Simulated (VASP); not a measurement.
# IrPt3 (Pm-3m) in VASP: further runs

The runs below take IrPt3 through single point, with PBEsol.

Program: VASP 6.6.1. These are calculated values, not measurements. Logs are shortened: lines on timing, memory, paths and dates and some standing lists are left out, and cuts for length are marked.

**1. The cell of the first run**

Symmetry: Pm-3m, No. 221, cubic system. Conventional cell: a = 3.871 Å, b = 3.871 Å, c = 3.871 Å, α = 90.00°, β = 90.00°, γ = 90.00°. Within 3.6 Å of Pt (site symmetry 4/mmm) lie 8 Pt at 2.74 Å and 4 Ir at 2.74 Å. Within 3.6 Å of Ir (site symmetry m-3m) lie 12 Pt at 2.74 Å.

**2. Single point, PBEsol (volume scaled by 0.94)**

File INCAR:

```
SYSTEM = IrPt3
PREC = Accurate
ENCUT = 520
EDIFF = 1E-7
ISMEAR = -1
SIGMA = 0.05
LREAL = .False.
LASPH = .True.
NELM = 60
ALGO = Normal
ISIF = 2
LWAVE = .False.
LCHARG = .False.
GGA = PS
NBANDS = 28
```

File KPOINTS:

```
Automatic mesh
0
Gamma
  7 7 7
  0 0 0
```

File POSCAR:

```
IrPt3
1.0
    3.8705925508      0.0000000000      0.0000000000
    0.0000000000      3.8705925508      0.0000000000
    0.0000000000      0.0000000000      3.8705925508
Pt Ir
3 1
Direct
    0.5000000000      0.5000000000      0.0000000000
    0.5000000000      0.0000000000      0.5000000000
    0.0000000000      0.5000000000      0.5000000000
    0.0000000000      0.0000000000      0.0000000000
```

Potentials or basis: VASP PAW PBE potentials, release 64 (Pt, Ir).

On the command line:

```
> cat potpaw_PBE.64/Pt/POTCAR potpaw_PBE.64/Ir/POTCAR > POTCAR
> mpirun -np 1 vasp_std > vasp.out
```

OUTCAR:

```text
SYSTEM = IrPt3
   PREC = Accurate
   ENCUT = 520
   EDIFF = 1E-7
   ISMEAR = -1
   LREAL = .False.
   LASPH = .True.
   NELM = 60
   ISIF = 2
   GGA = PS

 ion  position               nearest neighbor table
   1  0.500  0.500  0.000-   2 2.74   3 2.74   4 2.74   2 2.74   3 2.74   2 2.74   4 2.74   2 2.74
                             3 2.74   4 2.74   3 2.74   4 2.74
   2  0.500  0.000  0.500-   1 2.74   3 2.74   4 2.74   1 2.74   4 2.74   1 2.74   3 2.74   1 2.74
                             3 2.74   4 2.74   4 2.74   3 2.74
   3  0.000  0.500  0.500-   1 2.74   2 2.74   4 2.74   1 2.74   4 2.74   2 2.74   4 2.74   4 2.74
                             1 2.74   2 2.74   1 2.74   2 2.74
   4  0.000  0.000  0.000-   1 2.74   2 2.74   3 2.74   2 2.74   3 2.74   1 2.74   3 2.74   3 2.74
                             1 2.74   2 2.74   2 2.74   1 2.74

  LATTYP: Found a simple cubic cell.
 ALAT       =     3.8705925508

  Lattice vectors:

 A1 = (   3.8705925508,   0.0000000000,   0.0000000000)
 A2 = (   0.0000000000,   3.8705925508,   0.0000000000)
 A3 = (   0.0000000000,   0.0000000000,   3.8705925508)

Analysis of symmetry for initial positions (statically):
=====================================================================
 Subroutine PRICEL returns:
 Original cell was already a primitive cell.

 Routine SETGRP: Setting up the symmetry group for a
 simple cubic supercell.

 Subroutine GETGRP returns: Found 48 space group operations
 (whereof 48 operations were pure point group operations)
 out of a pool of 48 trial point group operations.

The static configuration has the point symmetry O_h .

Analysis of symmetry for dynamics (positions and initial velocities):
=====================================================================
 Subroutine PRICEL returns:
 Original cell was already a primitive cell.

 Routine SETGRP: Setting up the symmetry group for a
 simple cubic supercell.

 Subroutine GETGRP returns: Found 48 space group operations
 (whereof 48 operations were pure point group operations)
 out of a pool of 48 trial point group operations.

The dynamic configuration has the point symmetry O_h .

 Subroutine INISYM returns: Found 48 space group operations
 (whereof 48 operations are pure point group operations),
 and found     1 'primitive' translations

----------------------------------------------------------------------------------------

                                     Primitive cell

  volume of cell :      57.9872

  direct lattice vectors                    reciprocal lattice vectors
     3.870592551  0.000000000  0.000000000     0.258358375  0.000000000  0.000000000
     0.000000000  3.870592551  0.000000000     0.000000000  0.258358375  0.000000000
     0.000000000  0.000000000  3.870592551     0.000000000  0.000000000  0.258358375

  length of vectors
     3.870592551  3.870592551  3.870592551     0.258358375  0.258358375  0.258358375

  position of ions in fractional coordinates (direct lattice)
     0.500000000  0.500000000  0.000000000
     0.500000000  0.000000000  0.500000000
     0.000000000  0.500000000  0.500000000
     0.000000000  0.000000000  0.000000000

  ion indices of the primitive-cell ions
   primitive index   ion index
                 1           1
                 2           2
                 3           3
                 4           4

----------------------------------------------------------------------------------------

 KPOINTS: Automatic mesh

Automatic generation of k-mesh.
 Grid dimensions read from file:
 generate k-points for:    7    7    7

 Generating k-lattice:

  Cartesian coordinates                     Fractional coordinates (reciprocal lattice)
     0.036908339  0.000000000  0.000000000     0.142857143  0.000000000  0.000000000
     0.000000000  0.036908339  0.000000000     0.000000000  0.142857143  0.000000000
     0.000000000  0.000000000  0.036908339     0.000000000  0.000000000  0.142857143

  Length of vectors
     0.036908339  0.036908339  0.036908339

  Shift w.r.t. Gamma in fractional coordinates (k-lattice)
     0.000000000  0.000000000  0.000000000

 Subroutine IBZKPT returns following result:
 ===========================================

 Found     20 irreducible k-points:

 Following reciprocal coordinates:
            Coordinates               Weight
  0.000000  0.000000  0.000000      1.000000
  0.142857  0.000000  0.000000      6.000000
  0.285714  0.000000  0.000000      6.000000
  0.428571  0.000000  0.000000      6.000000
  0.142857  0.142857  0.000000     12.000000
  0.285714  0.142857  0.000000     24.000000
[... 12 lines left out ...]
  0.428571  0.428571  0.285714     24.000000
  0.428571  0.428571  0.428571      8.000000
   k-points           NKPTS =     20   k-points in BZ     NKDIM =     20   number of bands    NBANDS=     28
   number of dos      NEDOS =    301   number of ions     NIONS =      4
   total plane-waves  NPLWV =  27000
   dimension x,y,z NGX =    30 NGY =   30 NGZ =   30
   dimension x,y,z NGXF=    60 NGYF=   60 NGZF=   60
   ions per type =               3   1
   NGX,Y,Z   is equivalent  to a cutoff of  12.89, 12.89, 12.89 a.u.
   NGXF,Y,Z  is equivalent  to a cutoff of  25.77, 25.77, 25.77 a.u.
 SYSTEM =  IrPt3
   PREC   = accura    normal or accurate (medium, high low for compatibility)
   ISTART =      0    job   : 0-new  1-cont  2-samecut
   ICHARG =      2    charge: 1-file 2-atom 10-const
   ISPIN  =      1    spin polarized calculation?
   LNONCOLLINEAR =      F non collinear calculations
   LSORBIT =      F    spin-orbit coupling
   LASPH  =      T    aspherical Exc in radial PAW
   ENCUT  =  520.0 eV  38.22 Ry    6.18 a.u.   7.20  7.20  7.20*2*pi/ulx,y,z
   NELM   =     60;   NELMIN=  2; NELMDL= -5     # of ELM steps
   EDIFF  = 0.1E-06   stopping-criterion for ELM
   LREAL  =      F    real-space projection
   EDIFFG = 0.1E-05   stopping-criterion for IOM
   NSW    =      0    number of steps for IOM
   IBRION =     -1    ionic relax: 0-MD 1-quasi-New 2-CG
   NFREE  =      0    steps in history (QN), initial steepest desc. (CG)
   ISIF   =      2    stress and relaxation
   ISYM   =      2    0-nonsym 1-usesym 2-fastsym
   POTIM  = 0.5000    time-step for ionic-motion
   TEBEG  =    0.0;   TEEND  =   0.0 temperature during run
   PSTRESS=    0.0 pullay stress
   NELECT =      39.0000    total number of electrons
   NUPDOWN=      -1.0000    fix difference up-down
   EMIN   =  10.00;   EMAX   =-10.00  energy-range for DOS
   EFERMI =   0.00;   METHOD = LEGACY
   ISMEAR =    -1;   SIGMA  =   0.05  broadening in eV -4-tet -1-fermi 0-gaus
   EFERMI_NEDOS =   21; number of points for ismear=-14 and -15
   IALGO  =     38    algorithm
   IMIX   =      4    mixing-type and parameters
     AMIX     =   0.40;   BMIX     =  1.00
     AMIX_MAG =   1.60;   BMIX_MAG =  1.00
  volume/ion in A,a.u.               =      14.50        97.83
  Fermi-wavevector in a.u.,A,eV,Ry     =   1.434340  2.710510 27.991708  2.057333
  Thomas-Fermi vector in A             =   2.553760
   LORBIT       =      0    0 simple, 1 ext, 2 COOP (PROOUT), +10 PAW based schemes
   GGA     = PS    functional components
   LHFCALC =     F    Hartree Fock is set to
   AEXX    =    0.0000 exact exchange contribution
   IVDW    =     0    specifies the selected vdW correction
   LEPSILON=     F    determine dielectric tensor
   LRPA    =     F    only Hartree local field effects (RPA)
 non-spin polarized calculation
  energy-cutoff  :      520.00
  volume of cell :       57.99
 maximum number of plane-waves:      1573
 NGX is ok and might be reduce to    30
   NGX = 15   NGY = 15   NGZ = 15

 number of electron      38.9999989 magnetization

 Free energy of the ion-electron system (eV)
  ---------------------------------------------------
  ext. energy  EPLUGINS =         0.00000000
  ---------------------------------------------------
  free energy    TOTEN  =       -30.40866328 eV

  energy without entropy =      -30.34426325  energy(sigma->0) =      -30.37646327

 E-fermi :  11.3979     XC(G=0): -13.8873

 val. band max:       11.3965728759   @ k =   0.4286   0.4286   0.4286
 cond. band min:      11.4028553903   @ k =   0.4286   0.1429   0.0000
 fundamental gap:      0.0062825144
 Fermi energy:        11.3978537595

 k-point     1 :       0.0000    0.0000    0.0000
  band No.  band energies     occupation
      1       0.5641      2.00000
      2       3.6850      2.00000
      3       3.8071      2.00000
      4       3.8071      2.00000
      5       4.2616      2.00000
      6       4.2616      2.00000
[... 20 lines left out ...]
     27      21.0920      0.00000
     28      22.7384      0.00000

 k-point     2 :       0.1429    0.0000    0.0000
  band No.  band energies     occupation
      1       0.8512      2.00000
      2       3.8431      2.00000
      3       3.9689      2.00000
      4       4.0270      2.00000
      5       4.3818      2.00000
      6       4.4479      2.00000
[... 20 lines left out ...]
     27      22.5330      0.00000
     28      22.6352      0.00000

 k-point     3 :       0.2857    0.0000    0.0000
  band No.  band energies     occupation
      1       1.6708      2.00000
      2       4.0752      2.00000
      3       4.4907      2.00000
      4       4.6186      2.00000
      5       4.7301      2.00000
      6       5.0012      2.00000
[... 20 lines left out ...]
     27      21.9729      0.00000
     28      21.9729      0.00000

 k-point     4 :       0.4286    0.0000    0.0000
  band No.  band energies     occupation
      1       2.8468      2.00000
      2       3.8698      2.00000
      3       5.0670      2.00000
      4       5.2570      2.00000
      5       5.2733      2.00000
      6       5.9001      2.00000
[... 454 lines left out ...]
     27      20.4010      0.00000
     28      22.1338      0.00000

 k-point    19 :       0.4286    0.4286    0.2857
  band No.  band energies     occupation
      1       3.6866      2.00000
      2       4.0393      2.00000
      3       4.0446      2.00000
      4       4.1940      2.00000
      5       6.7287      2.00000
      6       6.8274      2.00000
[... 20 lines left out ...]
     27      18.8635      0.00000
     28      20.4165      0.00000

 k-point    20 :       0.4286    0.4286    0.4286
  band No.  band energies     occupation
      1       3.5323      2.00000
      2       3.7059      2.00000
      3       3.7059      2.00000
      4       3.7075      2.00000
      5       7.0268      2.00000
      6       7.0268      2.00000
[... 20 lines left out ...]
     27      17.8835      0.00000
     28      18.8540      0.00000

------------------------ aborting loop because EDIFF is reached ----------------------------------------

  FORCE on cell =-STRESS in cart. coord.  units (eV):
  Direction    XX          YY          ZZ          XY          YZ          ZX
  --------------------------------------------------------------------------------------
  -------------------------------------------------------------------------------------
  Total        2.3278757      2.3278757      2.3278757      0.0000000     -0.0000000      0.0000000
  in kB       64.3188094     64.3188094     64.3188094      0.0000000     -0.0000000      0.0000000
  external PRESSURE =      64.3188094 kB  Pullay stress =       0.0000000 kB

 VOLUME and BASIS-vectors are now :
 -----------------------------------------------------------------------------
  energy-cutoff  :      520.00
  volume of cell :       57.99
      direct lattice vectors                 reciprocal lattice vectors
     3.870592551  0.000000000  0.000000000     0.258358375  0.000000000  0.000000000
     0.000000000  3.870592551  0.000000000     0.000000000  0.258358375  0.000000000
     0.000000000  0.000000000  3.870592551     0.000000000  0.000000000  0.258358375

 POSITION                                       TOTAL-FORCE (eV/Angst)
 -----------------------------------------------------------------------------------
      1.93530      1.93530      0.00000         0.000000      0.000000      0.000000
      1.93530      0.00000      1.93530         0.000000      0.000000      0.000000
      0.00000      1.93530      1.93530         0.000000      0.000000      0.000000
      0.00000      0.00000      0.00000         0.000000      0.000000      0.000000
 -----------------------------------------------------------------------------------
    total drift:                                0.000000      0.000000     -0.000000

  FREE ENERGIE OF THE ION-ELECTRON SYSTEM (eV)
  ---------------------------------------------------
  free  energy   TOTEN  =       -30.4086632788 eV

  energy  without entropy=      -30.3442632537  energy(sigma->0) =      -30.37646327
```

Run time: 17 s. Hardware: 1 thread of Intel Xeon 6975P-C (Granite Rapids), shared host; peak memory 0.18 GiB.

Results:

* Free energy: -30.4087 eV
* Pressure: 6.4 GPa

Caveat: the cell differs from its parent crystal (volume scaled by 0.94); the PAW data sets were made with another functional, which shifts forces and pressure a little; spin-orbit coupling is left out, which moves the levels of the heavy elements.

**3. Single point, PBEsol (volume scaled by 0.96)**

File INCAR:

```
SYSTEM = IrPt3
PREC = Accurate
ENCUT = 520
EDIFF = 1E-6
ISMEAR = -1
SIGMA = 0.05
LREAL = .False.
LASPH = .True.
NELM = 60
ALGO = Fast
ISIF = 2
LWAVE = .False.
LCHARG = .True.
GGA = PS
LELF = .True.
LVHAR = .True.
NBANDS = 28
```

KPOINTS is that of step 2.

File POSCAR:

```
IrPt3
1.0
    3.8978511429      0.0000000000      0.0000000000
    0.0000000000      3.8978511429      0.0000000000
    0.0000000000      0.0000000000      3.8978511429
Pt Ir
3 1
Direct
    0.5000000000      0.5000000000      0.0000000000
    0.5000000000      0.0000000000      0.5000000000
    0.0000000000      0.5000000000      0.5000000000
    0.0000000000      0.0000000000      0.0000000000
```

Potentials or basis: VASP PAW PBE potentials, release 64 (Pt, Ir).

On the command line:

```
> cat potpaw_PBE.64/Pt/POTCAR potpaw_PBE.64/Ir/POTCAR > POTCAR
> mpirun -np 1 vasp_std > vasp.out
```

Run time: 18 s. Hardware: 1 thread of Intel Xeon 6975P-C (Granite Rapids), shared host; peak memory 0.18 GiB.

Results (log left out):

| Item | Value |
| --- | --- |
| Free energy | -30.4320 eV |
| Pressure | -0.5 GPa |

Levels at points of the mesh, in eV from the Fermi level:
```csv
k point,band 17,band 18,band 19,band 20,band 21,band 22
"(0.00, 0.00, 0.00)",0.42,0.42,1.07,1.07,1.07,1.63
```

Caveat: the cell differs from its parent crystal (volume scaled by 0.96); the PAW data sets were made with another functional, which shifts forces and pressure a little; spin-orbit coupling is left out, which moves the levels of the heavy elements.

**4. Single point, PBEsol (volume scaled by 0.98)**

File INCAR:

```
SYSTEM = IrPt3
PREC = Accurate
ENCUT = 520
EDIFF = 1E-6
ISMEAR = -1
SIGMA = 0.05
LREAL = .FALSE.
LASPH = .TRUE.
NELM = 60
ALGO = Fast
ISIF = 2
LWAVE = .FALSE.
LCHARG = .FALSE.
GGA = PS
NBANDS = 28
```

File KPOINTS:

```
regular mesh
0
G
  7 7 7
  0 0 0
```

File POSCAR:

```
IrPt3
1.0
    3.9247337244      0.0000000000      0.0000000000
    0.0000000000      3.9247337244      0.0000000000
    0.0000000000      0.0000000000      3.9247337244
Pt Ir
3 1
Direct
    0.5000000000      0.5000000000      0.0000000000
    0.5000000000      0.0000000000      0.5000000000
    0.0000000000      0.5000000000      0.5000000000
    0.0000000000      0.0000000000      0.0000000000
```

On the command line:

```
> cat potpaw_PBE.64/Pt/POTCAR potpaw_PBE.64/Ir/POTCAR > POTCAR
> mpirun -np 1 vasp_std > vasp.out
```

Run time: 18 s. Hardware: 1 thread of Intel Xeon 6975P-C (Granite Rapids), shared host; peak memory 0.18 GiB.

Results (log left out):

| Item | Value |
| --- | --- |
| Free energy | -30.4055 eV |
| Pressure | -6.5 GPa |

Levels at points of the mesh, in eV from the Fermi level:
```
           k point  band 17  band 18  band 19  band 20  band 21  band 22
(0.00, 0.00, 0.00)     0.40     0.40     1.03     1.03     1.03     1.67
```

Caveat: the cell differs from its parent crystal (volume scaled by 0.98); the PAW data sets were made with another functional, which shifts forces and pressure a little; spin-orbit coupling is left out, which moves the levels of the heavy elements.

**5. Single point, PBEsol**

This run uses another cell than the first one, of 15.42 Å³/atom, 1.064 times its volume.

File INCAR:

```
SYSTEM = IrPt3
PREC = Accurate ; ENCUT = 520
EDIFF = 1E-7 ; ISMEAR = -1
SIGMA = 0.05 ; LREAL = .False.
LASPH = .True. ; NELM = 60
ALGO = Normal ; ISIF = 2
LWAVE = .False. ; LCHARG = .False.
GGA = PS ; NBANDS = 28
```

File KPOINTS:

```
Automatic mesh
0
Gamma
  7 7 7
  0 0 0
```

File POSCAR:

```
IrPt3
1.0
    3.9512530000      0.0000000000      0.0000000000
    0.0000000000      3.9512530000      0.0000000000
    0.0000000000      0.0000000000      3.9512530000
Pt Ir
3 1
Direct
    0.5000000000      0.5000000000      0.0000000000
    0.5000000000      0.0000000000      0.5000000000
    0.0000000000      0.5000000000      0.5000000000
    0.0000000000      0.0000000000      0.0000000000
```

On the command line:

```
> cat potpaw_PBE.64/Pt/POTCAR potpaw_PBE.64/Ir/POTCAR > POTCAR
> mpirun -np 1 vasp_std > vasp.out
```

Run time: 18 s. Hardware: 1 thread of Intel Xeon 6975P-C (Granite Rapids), shared host; peak memory 0.18 GiB.

Results (log left out):

```yaml
Free_energy: -30.3354 eV
Pressure: -11.8 GPa
```

Levels at points of the mesh, in eV from the Fermi level:
```tsv
k point	band 17	band 18	band 19	band 20	band 21	band 22
(0.00, 0.00, 0.00)	0.39	0.39	1.00	1.00	1.00	1.70
```

Caveat: the PAW data sets were made with another functional, which shifts forces and pressure a little; spin-orbit coupling is left out, which moves the levels of the heavy elements.

(Part 1 of 2 ends here.)
